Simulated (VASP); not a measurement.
# SrCo2As2: structure and properties in VASP, part 5 of 8

Aim: relax SrCo2As2 with AM05, compute its properties on that cell and hold them against experiment. The start is a computed cell from the Materials Project.

VASP 6.6.1; AM05, spin-polarised from a ferromagnetic start; plane waves and PAW (Sr_sv, Co, As).

Still holding for the runs below: The magnetic state follows from one typed start and may not be the lowest.

So far, moment of the cell, from the last line of the log (μB): step 2 (full relaxation (AM05)) 0.950; step 4 (density, ELF and potential (AM05)) 0.950; step 5 (bands along the symmetry lines (AM05)) 0.946. The relaxed cell has a = 3.891, c = 11.515 Å (conventional setting).

## 6. Density of states (AM05)

A density of states needs more k-points than a total energy; ISMEAR = -5 takes tetrahedra, and LORBIT projects the states on the PAW spheres. The mesh is finer than in the run before.

File INCAR:

```
SYSTEM = SrCo2As2
PREC = Accurate
ENCUT = 400
EDIFF = 1E-06
NELM = 100
ISMEAR = -5
SIGMA = 0.2
LREAL = .FALSE.
ALGO = Normal
GGA = AM
NBANDS = 36
ISPIN = 2
MAGMOM = 0.011 0.452 0.452 0 0
LMAXMIX = 4
LORBIT = 11
LWAVE = .FALSE.
LCHARG = .FALSE.
KPAR = 4
NEDOS = 2001
```

File POSCAR:

```
SrCo2As2
1.0
   -1.9452979352      1.9452979352      5.7573580033
    1.9452979352     -1.9452979352      5.7573580033
    1.9452979352      1.9452979352     -5.7573580033
Sr Co As
1 2 2
Direct
    0.0000000000      0.0000000000      0.0000000000
    0.7500000000      0.2500000000      0.5000000000
    0.2500000000      0.7500000000      0.5000000000
    0.3557672873      0.3557672873      0.0000000000
    0.6442327127      0.6442327127      0.0000000000
```

File KPOINTS:

```
Automatic mesh
0
Gamma
10 10 10
0 0 0
```

PAW data sets: Sr_sv, Co and As (PBE family, release 64).

Started as:

```
mpirun -np 4 vasp_std
```

The log of the run:

```text
[... set-up lines as in an earlier step ...]
 entering main loop
       N       E                     dE             d eps       ncg     rms          rms(c)
DAV:   1     0.233915595776E+03    0.23392E+03   -0.13360E+04 14688   0.883E+02
DAV:   2    -0.140742433336E+02   -0.24799E+03   -0.23044E+03 15332   0.239E+02
DAV:   3    -0.319462832094E+02   -0.17872E+02   -0.17263E+02 17868   0.713E+01
DAV:   4    -0.325513061128E+02   -0.60502E+00   -0.60064E+00 22484   0.115E+01
DAV:   5    -0.325625048133E+02   -0.11199E-01   -0.11202E-01 18640   0.132E+00    0.292E+01
DAV:   6    -0.434827379262E+02   -0.10920E+02   -0.59604E+01 17888   0.875E+01    0.317E+01
DAV:   7    -0.294849368310E+02    0.13998E+02   -0.29119E+01 18804   0.725E+01    0.997E+00
DAV:   8    -0.296152087521E+02   -0.13027E+00   -0.17635E+00 17544   0.523E+00    0.593E+00
DAV:   9    -0.294910702025E+02    0.12414E+00   -0.60796E-01 19912   0.791E+00    0.204E+00
DAV:  10    -0.294906816774E+02    0.38853E-03   -0.35557E-02 19116   0.110E+00    0.149E+00
DAV:  11    -0.294954413607E+02   -0.47597E-02   -0.23329E-02 22468   0.110E+00    0.879E-01
DAV:  12    -0.295007063814E+02   -0.52650E-02   -0.76008E-03 20460   0.648E-01    0.486E-01
DAV:  13    -0.294990926611E+02    0.16137E-02   -0.66898E-03 20316   0.724E-01    0.407E-01
DAV:  14    -0.295005946662E+02   -0.15020E-02   -0.18948E-03 19252   0.411E-01    0.184E-01
DAV:  15    -0.295006930916E+02   -0.98425E-04   -0.24555E-04 21528   0.118E-01    0.981E-02
DAV:  16    -0.295006864484E+02    0.66431E-05   -0.21447E-05 17904   0.254E-02    0.604E-02
DAV:  17    -0.295006690968E+02    0.17352E-04   -0.10728E-04 19708   0.920E-02    0.304E-02
DAV:  18    -0.295006756046E+02   -0.65078E-05   -0.12625E-05 18072   0.288E-02    0.164E-02
DAV:  19    -0.295006800627E+02   -0.44581E-05   -0.29153E-06 10484   0.148E-02    0.515E-03
DAV:  20    -0.295006821441E+02   -0.20815E-05   -0.10775E-06  8772   0.841E-03    0.251E-03
DAV:  21    -0.295006819083E+02    0.23586E-06   -0.34408E-07  8248   0.578E-03
   1 F= -.29500682E+02 E0= -.29500682E+02  d E =0.000000E+00  mag=     0.8238
 -----------------------------------------------------------------------------
|                                                                             |
|           W    W    AA    RRRRR   N    N  II  N    N   GGGG   !!!           |
|           W    W   A  A   R    R  NN   N  II  NN   N  G    G  !!!           |
|           W    W  A    A  R    R  N N  N  II  N N  N  G       !!!           |
|           W WW W  AAAAAA  RRRRR   N  N N  II  N  N N  G  GGG   !            |
|           WW  WW  A    A  R   R   N   NN  II  N   NN  G    G                |
|           W    W  A    A  R    R  N    N  II  N    N   GGGG   !!!           |
|                                                                             |
|     Tetrahedron method does not include variations of the Fermi             |
|     occupations, so forces and stress will be inaccurate. We suggest        |
|     using a different smearing scheme ISMEAR = 1 or 2 for metals in         |
|     relaxations.                                                            |
|                                                                             |
 -----------------------------------------------------------------------------
```

Elapsed: 2.6 min, on 4 MPI ranks of Intel Xeon 6975P-C (Granite Rapids), shared host; peak memory 2.1 GiB.

From OUTCAR (step 6):

```text
   k-points           NKPTS =    102   k-points in BZ     NKDIM =    102   number of bands    NBANDS=     36

   NELECT =      38.0000    total number of electrons

 E-fermi :   6.6460

 spin component 1
 k-point     1 :       0.0000    0.0000    0.0000
  band No.  band energies     occupation
    ...
     15       5.1785      1.00000
     16       5.6066      1.00000
     17       5.8109      1.00000
     18       5.8109      1.00000
     19       6.0536      1.00000
     20       7.2532      0.00000
     21       8.6794      0.00000
     22       8.6794      0.00000
     23       9.5249      0.00000
     24      10.0254      0.00000
    ...

 k-point     2 :       0.1000    0.0000   -0.0000
  band No.  band energies     occupation
    ...
     15       5.1979      1.00000
     16       5.5545      1.00000
     17       5.6578      1.00000
     18       5.7015      1.00000
     19       6.2396      1.00000
     20       7.0797     -0.01195
     21       8.5170      0.00000
     22       8.5437      0.00000
     23       9.7500      0.00000
     24      10.1722      0.00000
    ...

  Total        0.0214897      0.0214897      0.0305858      0.0000000      0.0000000      0.0000000
  in kB        0.3950807      0.3950807      0.5623089      0.0000000      0.0000000      0.0000000
  external PRESSURE =       0.4508234 kB  Pullay stress =       0.0000000 kB

 POSITION                                       TOTAL-FORCE (eV/Angst)
 -----------------------------------------------------------------------------------
      0.00000      0.00000      0.00000        -0.000000     -0.000000     -0.000000
      0.00000      1.94530      2.87868        -0.000000     -0.000000     -0.000000
      1.94530      0.00000      2.87868        -0.000000     -0.000000     -0.000000
      0.00000      0.00000      4.09656        -0.000000     -0.000000     -0.000849
      0.00000      0.00000      7.41816         0.000000      0.000000      0.000849
 -----------------------------------------------------------------------------------
    total drift:                               -0.000000     -0.000000      0.000000

  FREE ENERGIE OF THE ION-ELECTRON SYSTEM (eV)
  ---------------------------------------------------
  free  energy   TOTEN  =       -29.5006819083 eV

  energy  without entropy=      -29.5006819083  energy(sigma->0) =      -29.50068191

 magnetization (x)
# of ion       s       p       d       tot
------------------------------------------
    1        0.000   0.001   0.005   0.007
    2        0.006  -0.000   0.399   0.405
    3        0.006  -0.000   0.399   0.405
    4        0.000  -0.001  -0.001  -0.002
    5        0.000  -0.001  -0.001  -0.002
--------------------------------------------------
tot          0.013  -0.002   0.800   0.812

[... 6 parts as in an earlier step ...]

[... 15 further parts left out ...]
```

With tetrahedra the forces and stress of a metal are not exact derivatives of the energy.

This step gave:

* SCF cycles: 21
* irreducible k-points: 102
* free energy (TOTEN): -29.50 eV
* Fermi energy: 6.646 eV
* pressure: 0.04508 GPa
* moment of the cell, from the last line of the log: 0.8238 μB
* DOS at the Fermi level: 3.324 states/eV/cell

Spin moment in the PAW sphere by atom:

```csv
atom,spin moment in the PAW sphere (μB)
Sr1,0.007
Co2,0.405
Co3,0.405
As4,-0.002
As5,-0.002
```

The density of states has structure finer than the step of the table below, so its rows give means over 0.5 eV, whole bins alone (the curve runs from -12.0 to 4.15 eV). Peaks (eV: height): total up -3.78: 5.30, -3.54: 9.01, -1.59: 7.83, -1.32: 6.92; total down -3.59: 11.5, -3.46: 8.78, -1.26: 6.88, -0.91: 7.11; Co d up -3.54: 2.95, -1.59: 6.72, -1.32: 6.10, -0.18: 3.12; Co d down -3.59: 4.06, -1.26: 5.88, -0.91: 6.11, 0.33: 3.84; As p up -5.59: 0.491, -4.00: 1.4, -3.54: 2.25, -3.16: 0.604.

States under -12.0 eV and over 4.1 eV are left out. Density of states against energy, zero at the Fermi level; means over each step; 7 of 17 lines; values in states/eV/cell:

```csv
energy (eV),total up,total down,Co d up,Co d down,As p up,As p down,Co p up
-11.5,1.60,1.57,0.0696,0.0653,0.00604,0.00609,0.0833
-11.0,1.13,1.19,0.0665,0.0676,0.00553,0.00589,0.0699
-10.5,0,0,0,0,0,0,0
-10.0,0,0,0,0,0,0,0
-9.5,0,0,0,0,0,0,0
-9.0,0,0,0,0,0,0,0
-8.5,0,0,0,0,0,0,0
-8.0,0,0,0,0,0,0,0
-7.5,0,0,0,0,0,0,0
-7.0,0,0,0,0,0,0,0
-6.5,0,0,0,0,0,0,0
-6.0,0.337,0.118,0.0488,0.0149,0.0750,0.0269,0.00328
-5.5,1.98,1.96,0.278,0.231,0.448,0.454,0.0589
-5.0,1.10,1.29,0.189,0.195,0.252,0.301,0.0496
-4.5,0.856,0.725,0.237,0.174,0.195,0.169,0.0407
-4.0,2.79,1.83,0.994,0.445,0.658,0.471,0.143
-3.5,3.73,4.24,1.33,1.48,0.898,1.07,0.273
-3.0,2.04,1.65,1.23,0.734,0.259,0.360,0.0845
-2.5,1.86,1.18,1.49,0.881,0.0275,0.0382,0.0303
-2.0,2.17,2.16,1.77,1.72,0.0337,0.0238,0.0180
-1.5,5.41,3.41,4.65,2.80,0.0821,0.0525,0.0432
-1.0,2.11,4.71,1.69,4.01,0.0825,0.0950,0.0351
-0.5,1.35,1.37,0.846,0.979,0.0954,0.0708,0.0404
0.0,2.45,1.46,1.54,0.854,0.195,0.0928,0.0721
0.5,1.65,2.90,0.781,1.85,0.195,0.225,0.0709
1.0,1.12,1.28,0.438,0.615,0.180,0.164,0.0550
1.5,0.748,0.973,0.261,0.381,0.145,0.160,0.0382
2.0,0.710,0.672,0.222,0.226,0.146,0.127,0.0296
2.5,0.530,0.686,0.114,0.197,0.0762,0.117,0.0208
3.0,0.856,0.808,0.146,0.154,0.0905,0.0900,0.0259
3.5,1.24,1.18,0.154,0.169,0.0574,0.0607,0.0395
```

The finer mesh and the other smearing move the Fermi level by +0.03 eV from the 7×7×7 run, a small shift, which tests the Fermi level alone. Of the states within 0.3 eV of the Fermi level, the largest shares in the PAW spheres are Co d 61 % and As p 7 %. The rest lies in smaller channels or between the spheres.

(Continued in part 6 of 8.)

[Lines on the potential files, build, host, timing and source positions are cut from VASP's logs without a mark.]

[Logs are printed without paths, hosts, clocks, repeated set-up lines and the standing remarks that a program may print on its own settings, such as how far it seeks lower states.]

[Hosts, paths, dates, database ids (printed as entryN), source tags and the programs' standing remarks are cut or masked in the printed files.]

[A measured line is paired with the nearest computed mode of its activity, which favours agreement.]

[In band tables of VASP the shares of atoms and orbitals are scaled to a sum of 1 inside the atoms' spheres.]
